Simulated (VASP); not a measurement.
BaNaH6Ir, 9 atoms in the cell. Symmetry: F-43m, No. 216, cubic system. Conventional cell: a = 7.845 Å, b = 7.845 Å, c = 7.845 Å, α = 90.00°, β = 90.00°, γ = 90.00°. Ir (site symmetry -43m) is surrounded by 6 H at 1.69 Å. Ba (site symmetry -43m) is surrounded by 12 H at 2.79 Å. Na (site symmetry -43m) is surrounded by 12 H at 2.79 Å. Around H (site symmetry 2mm) lie 1 Ir at 1.69 Å. The cell comes from a database or a generator and needn't be the stable form of this composition.

- Program: VASP 6.6.1
- Task: single point
- Functional: PBE
- Potentials or basis: VASP PAW PBE potentials, release 54 (Ir, Ba_sv, Na_pv, H)
- Cutoff: 520 eV
- k mesh: 6 × 6 × 6
- Occupations: gaussian, width 0.05 eV
- Spin: no spin polarisation
- Further INCAR settings: ALGO = Normal; EDIFF = 1.00e-07; NBANDS = 26

Potentials or basis: VASP PAW PBE potentials, release 54 (Ir, Ba_sv, Na_pv, H).

Launch:

```sh
$ python run.py
```

Hardware: 1 thread of Intel(R) Xeon(R) Platinum 8488C (Sapphire Rapids) (shared host).

**Question.** Estimate the wall time of this run.

**Answer.** It took 47 s on 1 thread of Intel(R) Xeon(R) Platinum 8488C (Sapphire Rapids) (shared host), peak memory 0.28 GiB. Counts: scf iterations 15, k points 16.
